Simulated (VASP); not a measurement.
# Al2GeH2O6 (P1) in VASP: notebook

Runs on Al2GeH2O6. Level: PBEsol. Tasks: single point.

Everything below comes from runs of VASP 6.6.1. Logs are shortened: lines on timing, memory, paths and dates and some standing lists are left out, and cuts for length are marked.

## (1) The cell of the first run

The typed cell holds 22 atoms: a = 5.116 Å, b = 5.116 Å, c = 9.243 Å, α = 96.93°, β = 96.93°, γ = 114.73°.

## (2) Single point, PBEsol

Input file INCAR:

```
SYSTEM = Al2GeH2O6
  PREC = Accurate
  ENCUT = 520
  EDIFF = 1E-6
  ISMEAR = -1
  SIGMA = 0.05
  LREAL = Auto
  LASPH = .True.
  NELM = 80
  ALGO = Normal
  ISIF = 2
  LWAVE = .False.
  LCHARG = .False.
  GGA = PS
  NBANDS = 75
```

Input file KPOINTS:

```
regular mesh
0
Gamma
  2 2 1
  0 0 0
```

Input file POSCAR:

```
Al2GeH2O6
1.0
    2.7592250000     -4.3086860000      0.0000000000
    2.7592250000      4.3086860000      0.0000000000
   -2.0676930000      0.0000000000      9.0087460000
Al Ge H O
4 2 4 12
Direct
    0.2994360579      0.5676848929      0.0864160228
    0.4291461340      0.7207663634      0.4255309229
    0.7369585368      0.4399306262      0.9257670268
    0.5559956994      0.2765137413      0.5905039392
    0.7291650313      0.2916302469      0.2540531168
    0.3224726572      0.7366360472      0.7573751108
    0.0878775946      0.9252326490      0.1238574159
    0.1667087136      1.0407570894      0.4041072975
    1.0342554153      0.1564936105      0.8659140795
    0.9140771565      0.0293062542      0.5758626117
    0.6124854782      0.4366778190      0.3856363583
    0.5721944022      0.3620607326      0.0918995829
    0.3441728941      0.5110683234      0.5974305414
    0.4928741511      0.6301549834      0.9069963789
    0.1334212569      0.4728750951      0.2769308847
    0.5846811697      0.9030845066      0.2335841193
    0.9115094735      0.5829406244      0.7275374397
    0.4341159895      0.1248569718      0.7705844964
    0.1046459849      0.7809078429      0.0406937880
    0.2635322522      0.9582916289      0.4695992095
    0.9676240330      0.2485184866      0.9461805228
    0.7397317495      0.0386595432      0.5358903448
```

Potentials or basis: VASP PAW PBE potentials, release 64 (Al, Ge_d, H, O).

The run is started by

```console
$ cat potpaw_PBE.64/Al/POTCAR potpaw_PBE.64/Ge_d/POTCAR potpaw_PBE.64/H/POTCAR potpaw_PBE.64/O/POTCAR > POTCAR
$ mpirun -np 1 vasp_std > vasp.out
```

OUTCAR:

```text
SYSTEM = Al2GeH2O6
   PREC = Accurate
   ENCUT = 520
   EDIFF = 1E-6
   ISMEAR = -1
   LREAL = Auto
   LASPH = .True.
   NELM = 80
   ISIF = 2
   GGA = PS

 ion  position               nearest neighbor table
   1  0.299  0.568  0.086-  19 1.81  16 1.95  21 1.97  14 2.02  15 2.07  12 2.07   3 2.84   2 3.06
                             3 3.07
   2  0.429  0.721  0.426-  20 1.79  15 1.80  22 1.80  13 2.01  11 2.06  16 2.18   4 2.83   1 3.06
                             4 3.12
   3  0.737  0.440  0.926-  21 1.83  12 1.85  14 1.88  18 1.97  19 2.01  17 2.20   1 2.84   4 3.03
                             1 3.07
   4  0.556  0.277  0.591-  20 1.80  22 1.88  13 1.92  18 1.98  17 1.99  11 2.16   2 2.83   3 3.03
                             2 3.12
   5  0.729  0.292  0.254-  11 1.65  12 1.76  16 1.78  15 1.85
   6  0.322  0.737  0.757-  14 1.80  18 1.81  13 1.81  17 1.88
   7  0.088  0.925  0.124-  19 1.04
   8  0.167  0.041  0.404-  20 0.98
   9  0.034  0.156  0.866-  21 1.00
  10  0.914  0.029  0.576-  22 0.95
  11  0.612  0.437  0.386-   5 1.65   2 2.06   4 2.16
  12  0.572  0.362  0.092-   5 1.76   3 1.85   1 2.07
  13  0.344  0.511  0.597-   6 1.81   4 1.92   2 2.01
  14  0.493  0.630  0.907-   6 1.80   3 1.88   1 2.02
  15  0.133  0.473  0.277-   2 1.80   5 1.85   1 2.07
  16  0.585  0.903  0.234-   5 1.78   1 1.95   2 2.18
  17  0.912  0.583  0.728-   6 1.88   4 1.99   3 2.20
  18  0.434  0.125  0.771-   6 1.81   3 1.97   4 1.98
  19  0.105  0.781  0.041-   7 1.04   1 1.81   3 2.01
  20  0.264  0.958  0.470-   8 0.98   2 1.79   4 1.80
  21  0.968  0.249  0.946-   9 1.00   3 1.83   1 1.97
  22  0.740  0.039  0.536-  10 0.95   2 1.80   4 1.88

  LATTYP: Found a base centered monoclinic cell.
 ALAT       =     5.5184500000
 B/A-ratio  =     1.5615565965
 C/A-ratio  =     1.6749249722
 COS(beta)  =    -0.2237039166

  Lattice vectors:

 A1 = (   2.7592250000,  -4.3086860000,   0.0000000000)
 A2 = (   2.7592250000,   4.3086860000,   0.0000000000)
 A3 = (  -2.0676930000,   0.0000000000,   9.0087460000)

Analysis of symmetry for initial positions (statically):
=====================================================================
 Subroutine PRICEL returns:
 Original cell was already a primitive cell.

 Routine SETGRP: Setting up the symmetry group for a
 base centered monoclinic supercell.

 Subroutine GETGRP returns: Found  1 space group operations
 (whereof  1 operations were pure point group operations)
 out of a pool of  4 trial point group operations.

The static configuration has the point symmetry C_1 .

Analysis of symmetry for dynamics (positions and initial velocities):
=====================================================================
 Subroutine PRICEL returns:
 Original cell was already a primitive cell.

 Routine SETGRP: Setting up the symmetry group for a
 base centered monoclinic supercell.

 Subroutine GETGRP returns: Found  1 space group operations
 (whereof  1 operations were pure point group operations)
 out of a pool of  4 trial point group operations.

The dynamic configuration has the point symmetry C_1 .

 Subroutine INISYM returns: Found  1 space group operations
 (whereof  1 operations are pure point group operations),
 and found     1 'primitive' translations

----------------------------------------------------------------------------------------

                                     Primitive cell

  volume of cell :     214.2034

  direct lattice vectors                    reciprocal lattice vectors
     2.759225000 -4.308686000  0.000000000     0.181210304 -0.116044660  0.041591502
     2.759225000  4.308686000  0.000000000     0.181210304  0.116044660  0.041591502
    -2.067693000  0.000000000  9.008746000     0.000000000  0.000000000  0.111003241

  length of vectors
     5.116453620  5.116453620  9.242989713     0.219165212  0.219165212  0.111003241

  position of ions in fractional coordinates (direct lattice)
     0.299436058  0.567684893  0.086416023
     0.429146134  0.720766363  0.425530923
     0.736958537  0.439930626  0.925767027
     0.555995699  0.276513741  0.590503939
     0.729165031  0.291630247  0.254053117
     0.322472657  0.736636047  0.757375111
[... 14 lines left out ...]
     0.967624033  0.248518487  0.946180523
     0.739731750  0.038659543  0.535890345

  ion indices of the primitive-cell ions
   primitive index   ion index
                 1           1
                 2           2
                 3           3
                 4           4
                 5           5
                 6           6
[... 14 lines left out ...]
                21          21
                22          22

----------------------------------------------------------------------------------------

 KPOINTS: regular mesh

Automatic generation of k-mesh.
 Grid dimensions read from file:
 generate k-points for:    2    2    1

 Generating k-lattice:

  Cartesian coordinates                     Fractional coordinates (reciprocal lattice)
     0.090605152 -0.058022330  0.020795751     0.500000000  0.000000000  0.000000000
     0.090605152  0.058022330  0.020795751     0.000000000  0.500000000  0.000000000
     0.000000000  0.000000000  0.111003241     0.000000000  0.000000000  1.000000000

  Length of vectors
     0.109582606  0.109582606  0.111003241

  Shift w.r.t. Gamma in fractional coordinates (k-lattice)
     0.000000000  0.000000000  0.000000000

 Subroutine IBZKPT returns following result:
 ===========================================

 Found      4 irreducible k-points:

 Following reciprocal coordinates:
            Coordinates               Weight
  0.000000  0.000000  0.000000      1.000000
  0.500000  0.000000 -0.000000      1.000000
  0.000000  0.500000 -0.000000      1.000000
  0.500000  0.500000 -0.000000      1.000000
   k-points           NKPTS =      4   k-points in BZ     NKDIM =      4   number of bands    NBANDS=     75
   number of dos      NEDOS =    301   number of ions     NIONS =     22
   total plane-waves  NPLWV = 112000
   dimension x,y,z NGX =    40 NGY =   40 NGZ =   70
   dimension x,y,z NGXF=    80 NGYF=   80 NGZF=  140
   ions per type =               4   2   4  12
   NGX,Y,Z   is equivalent  to a cutoff of  13.00, 13.00, 12.59 a.u.
   NGXF,Y,Z  is equivalent  to a cutoff of  25.99, 25.99, 25.18 a.u.
 SYSTEM =  Al2GeH2O6
   PREC   = accura    normal or accurate (medium, high low for compatibility)
   ISTART =      0    job   : 0-new  1-cont  2-samecut
   ICHARG =      2    charge: 1-file 2-atom 10-const
   ISPIN  =      1    spin polarized calculation?
   LNONCOLLINEAR =      F non collinear calculations
   LSORBIT =      F    spin-orbit coupling
   LASPH  =      T    aspherical Exc in radial PAW
   ENCUT  =  520.0 eV  38.22 Ry    6.18 a.u.   9.51  9.51 17.19*2*pi/ulx,y,z
   NELM   =     80;   NELMIN=  2; NELMDL= -5     # of ELM steps
   EDIFF  = 0.1E-05   stopping-criterion for ELM
   LREAL  =      T    real-space projection
   EDIFFG = 0.1E-04   stopping-criterion for IOM
   NSW    =      0    number of steps for IOM
   IBRION =     -1    ionic relax: 0-MD 1-quasi-New 2-CG
   NFREE  =      0    steps in history (QN), initial steepest desc. (CG)
   ISIF   =      2    stress and relaxation
   ISYM   =      2    0-nonsym 1-usesym 2-fastsym
   POTIM  = 0.5000    time-step for ionic-motion
   TEBEG  =    0.0;   TEEND  =   0.0 temperature during run
   PSTRESS=    0.0 pullay stress
   NELECT =     116.0000    total number of electrons
   NUPDOWN=      -1.0000    fix difference up-down
   EMIN   =  10.00;   EMAX   =-10.00  energy-range for DOS
   EFERMI =   0.00;   METHOD = LEGACY
   ISMEAR =    -1;   SIGMA  =   0.05  broadening in eV -4-tet -1-fermi 0-gaus
   EFERMI_NEDOS =   21; number of points for ismear=-14 and -15
   IALGO  =     38    algorithm
   IMIX   =      4    mixing-type and parameters
     AMIX     =   0.40;   BMIX     =  1.00
     AMIX_MAG =   1.60;   BMIX_MAG =  1.00
  volume/ion in A,a.u.               =       9.74        65.71
  Fermi-wavevector in a.u.,A,eV,Ry     =   1.334398  2.521647 24.226780  1.780618
  Thomas-Fermi vector in A             =   2.463183
   LORBIT       =      0    0 simple, 1 ext, 2 COOP (PROOUT), +10 PAW based schemes
   GGA     = PS    functional components
   LHFCALC =     F    Hartree Fock is set to
   AEXX    =    0.0000 exact exchange contribution
   IVDW    =     0    specifies the selected vdW correction
   LEPSILON=     F    determine dielectric tensor
   LRPA    =     F    only Hartree local field effects (RPA)
 non-spin polarized calculation
  energy-cutoff  :      520.00
  volume of cell :      214.20
 maximum number of plane-waves:      5791
 NGX is ok and might be reduce to    40
   NGX = 19   NGY = 19   NGZ = 35

 number of electron     116.0000018 magnetization

 Free energy of the ion-electron system (eV)
  ---------------------------------------------------
  ext. energy  EPLUGINS =         0.00000000
  ---------------------------------------------------
  free energy    TOTEN  =      -147.23744334 eV

  energy without entropy =     -147.23744334  energy(sigma->0) =     -147.23744334

 E-fermi :   3.8823     XC(G=0): -10.5095

 val. band max:        2.6393786646   @ k =   0.0000   0.0000   0.0000
 cond. band min:       5.7702077296   @ k =   0.0000   0.0000   0.0000
 fundamental gap:      3.1308290650
 Fermi energy:         3.8822782195

 k-point     1 :       0.0000    0.0000    0.0000
  band No.  band energies     occupation
      1     -21.0341      2.00000
      2     -20.9857      2.00000
      3     -20.9762      2.00000
      4     -20.8767      2.00000
      5     -20.7832      2.00000
      6     -20.7830      2.00000
[... 62 lines left out ...]
     69      11.8920      0.00000
     70      12.3597      0.00000

 k-point     2 :       0.5000    0.0000   -0.0000
  band No.  band energies     occupation
      1     -21.0341      2.00000
      2     -20.9856      2.00000
      3     -20.9774      2.00000
      4     -20.8767      2.00000
      5     -20.7837      2.00000
      6     -20.7831      2.00000
[... 62 lines left out ...]
     69      11.8319      0.00000
     70      12.1611      0.00000

 k-point     3 :       0.0000    0.5000   -0.0000
  band No.  band energies     occupation
      1     -21.0342      2.00000
      2     -20.9863      2.00000
      3     -20.9753      2.00000
      4     -20.8771      2.00000
      5     -20.7833      2.00000
      6     -20.7828      2.00000
[... 62 lines left out ...]
     69      11.8286      0.00000
     70      12.3630      0.00000

 k-point     4 :       0.5000    0.5000   -0.0000
  band No.  band energies     occupation
      1     -21.0346      2.00000
      2     -20.9875      2.00000
      3     -20.9735      2.00000
      4     -20.8767      2.00000
      5     -20.7843      2.00000
      6     -20.7829      2.00000
[... 62 lines left out ...]
     69      11.6166      0.00000
     70      12.0542      0.00000
 [bands above 70 left out]

------------------------ aborting loop because EDIFF is reached ----------------------------------------

  FORCE on cell =-STRESS in cart. coord.  units (eV):
  Direction    XX          YY          ZZ          XY          YZ          ZX
  --------------------------------------------------------------------------------------
  -------------------------------------------------------------------------------------
  Total      -10.0220266     -9.1399065     -8.8622494     -0.8850414     -1.5534126      1.3289206
  in kB      -74.9617699    -68.3637747    -66.2869829     -6.6198454    -11.6190630      9.9399297
  external PRESSURE =     -69.8708425 kB  Pullay stress =       0.0000000 kB

 VOLUME and BASIS-vectors are now :
 -----------------------------------------------------------------------------
  energy-cutoff  :      520.00
  volume of cell :      214.20
      direct lattice vectors                 reciprocal lattice vectors
     2.759225000 -4.308686000  0.000000000     0.181210304 -0.116044660  0.041591502
     2.759225000  4.308686000  0.000000000     0.181210304  0.116044660  0.041591502
    -2.067693000  0.000000000  9.008746000     0.000000000  0.000000000  0.111003241

 POSITION                                       TOTAL-FORCE (eV/Angst)
 -----------------------------------------------------------------------------------
      2.21390      1.15580      0.77850         1.128992     -1.156324      0.259495
      2.29300      1.25650      3.83350        -0.275351     -2.193472     -1.101788
      1.33310     -1.27980      8.34000         0.742136      0.786493     -1.027080
      1.07610     -1.20420      5.31970         2.306944      0.170972      1.017462
      2.29130     -1.88520      2.28870         0.375288     -2.304206     -1.910743
      1.35630      1.78450      6.82300        -2.063647      0.418729      0.015325
[... 14 lines left out ...]
      1.39920     -3.09840      8.52390         0.692454     -0.655050      0.642579
      1.03970     -3.02070      4.82770        -0.307379      0.783159     -0.088499
 -----------------------------------------------------------------------------------
    total drift:                               -0.005122     -0.007659      0.012819

  FREE ENERGIE OF THE ION-ELECTRON SYSTEM (eV)
  ---------------------------------------------------
  free  energy   TOTEN  =      -147.2374433367 eV

  energy  without entropy=     -147.2374433367  energy(sigma->0) =     -147.23744334
```

Run time: 3.2 min. Hardware: 1 thread of Oxide Virtual Turin-like, shared host; peak memory 0.31 GiB.

What came out:

```
Free energy            : -147.2374 eV
Pressure               : -7.0 GPa
Largest force          : 4.686 eV/Å
Band gap on the k mesh : 3.13 eV
```

Forces in eV/Å, atoms in the order of the input:
```
Al   1.129 -1.156  0.259
Al  -0.275 -2.193 -1.102
Al   0.742  0.786 -1.027
Al   2.307  0.171  1.017
Ge   0.375 -2.304 -1.911
Ge  -2.064  0.419  0.015
H   -0.477 -1.575 -2.002
H   -0.492 -0.190 -0.370
H   -0.191  0.618  0.796
H    0.776 -1.164  0.741
O   -0.238  2.448  3.989
O    0.034  0.851 -0.365
O    1.217  0.065 -0.707
O    0.142  1.387  0.042
O   -1.473  0.127 -1.777
O   -0.204 -0.416  0.477
O   -0.053 -0.526  0.769
O    0.024 -0.990 -0.403
O   -0.946  1.748  0.812
O   -0.718  1.767  0.193
O    0.692 -0.655  0.643
O   -0.307  0.783 -0.088
```

Stress tensor (GPa, compression positive):
```
-7.50 -0.66  0.99
-0.66 -6.84 -1.16
 0.99 -1.16 -6.63
```

Levels at points of the mesh, in eV from the valence-band top:
| k point | band 55 | band 56 | band 57 | band 58 | band 59 | band 60 | band 61 | band 62 |
| --- | --- | --- | --- | --- | --- | --- | --- | --- |
| (0.00, 0.00, 0.00) | -0.29 | -0.15 | -0.06 | 0.00 | 3.13 | 4.86 | 6.35 | 6.85 |
| (0.50, 0.00, 0.00) | -0.64 | -0.53 | -0.31 | -0.20 | 4.75 | 5.82 | 6.51 | 6.81 |
| (0.00, 0.50, 0.00) | -0.70 | -0.48 | -0.32 | -0.14 | 4.87 | 5.60 | 6.50 | 6.97 |
| (0.50, 0.50, 0.00) | -0.52 | -0.35 | -0.28 | -0.13 | 4.64 | 5.46 | 6.33 | 6.67 |

Caveat: the k points lie up to 0.70 Å⁻¹ apart; the PAW data sets were made with another functional, which shifts forces and pressure a little.

## (3) Single point, PBEsol

Input file INCAR:

```
SYSTEM = Al2GeH2O6
ALGO = Normal
EDIFF = 1E-6
ENCUT = 520
GGA = PS
ISIF = 2
ISMEAR = -1
LASPH = .True.
LCHARG = .False.
LREAL = Auto
LWAVE = .False.
NBANDS = 75
NELM = 80
PREC = Accurate
SIGMA = 0.05
```

Input file KPOINTS:

```
k-points
0
Gamma
  2 2 1
  0 0 0
```

Input file POSCAR:

```
Al2GeH2O6
1.0
    2.7592250000     -4.3086860000      0.0000000000
    2.7592250000      4.3086860000      0.0000000000
   -2.0676930000      0.0000000000      9.0087460000
Al Ge H O
4 2 4 12
Direct
    0.3298155051      0.5941884485      0.0912779648
    0.4523264918      0.7389103830      0.4282505023
    0.7021905636      0.4139356292      0.9138896801
    0.6128834958      0.3418031711      0.5878509617
    0.7509968862      0.2970765959      0.2494908836
    0.3085606222      0.7478128676      0.7615599330
    0.2070462119      0.9780237211      0.0658582227
    0.1634267296      0.9480510907      0.3896213746
    0.8430528983      0.0390722879      0.9802141164
    1.0025060269      0.1524556867      0.5642516728
    0.6960095668      0.4923976071      0.4173166831
    0.5279335794      0.3424245866      0.0958623986
    0.3414570137      0.5219760861      0.5971419330
    0.4803427324      0.6345196670      0.9120581266
    0.1411781943      0.4732515921      0.2711476159
    0.5868648219      0.8993266722      0.2401888121
    0.9334034078      0.6080373913      0.7470074081
    0.4754707720      0.1414478239      0.7541338162
    0.0754670694      0.7539801939      0.0628389345
    0.3009824369      0.9833018261      0.4808882391
    0.9299223859      0.2469531465      0.9851870616
    0.7889832250      0.0937132518      0.5343918010
```

Potentials or basis: VASP PAW PBE potentials, release 64 (Al, Ge_d, H, O).

The run is started by

```console
$ cat potpaw_PBE.64/Al/POTCAR potpaw_PBE.64/Ge_d/POTCAR potpaw_PBE.64/H/POTCAR potpaw_PBE.64/O/POTCAR > POTCAR
$ mpirun -np 1 vasp_std > vasp.out
```

Run time: 2.9 min. Hardware: 1 thread of Oxide Virtual Turin-like, shared host; peak memory 0.3 GiB.

The run converged. Its results:

```yaml
Free_energy: -147.5967 eV
Pressure: -8.8 GPa
Largest_force: 2.756 eV/Å
Band_gap_on_the_k_mesh: 2.75 eV
```

Forces in eV/Å, atoms in the order of the input:
```
Al  -1.772 -0.220  0.669
Al   0.674 -2.137 -0.136
Al   1.920  0.210  1.326
Al  -0.306 -0.828 -0.484
Ge  -0.262  0.208  1.577
Ge   0.508 -1.231 -1.755
H   -2.000 -0.434 -0.119
H   -0.003  0.743  0.219
H   -0.729 -0.884 -0.204
H   -0.594  0.507 -0.267
O   -0.050  1.130 -1.089
O   -0.011  0.309 -0.271
O    1.844  0.002  0.524
O    0.577  1.066 -0.122
O   -0.259 -0.346  0.248
O    1.165  0.300  0.174
O   -1.455  0.801  0.379
O   -1.501 -0.817  0.877
O    2.073  1.328 -1.239
O   -0.812  1.042 -0.753
O    1.240  0.079  0.013
O   -0.247 -0.827  0.433
```

Stress tensor (GPa, compression positive):
```
-11.36  -1.11   0.61
 -1.11  -6.15  -1.73
  0.61  -1.73  -8.75
```

Levels at points of the mesh, in eV from the valence-band top:
```tsv
k point	band 55	band 56	band 57	band 58	band 59	band 60	band 61	band 62
(0.00, 0.00, 0.00)	-0.61	-0.36	-0.05	0.00	2.75	4.34	6.49	6.89
(0.50, 0.00, 0.00)	-0.75	-0.67	-0.41	-0.07	4.28	5.17	6.78	7.08
(0.00, 0.50, 0.00)	-0.67	-0.61	-0.32	-0.15	4.38	5.13	6.81	6.99
(0.50, 0.50, 0.00)	-0.57	-0.38	-0.24	-0.13	3.93	4.55	6.30	6.73
```

Caveat: the k points lie up to 0.70 Å⁻¹ apart; the PAW data sets were made with another functional, which shifts forces and pressure a little.

[end of part 1 of 2]
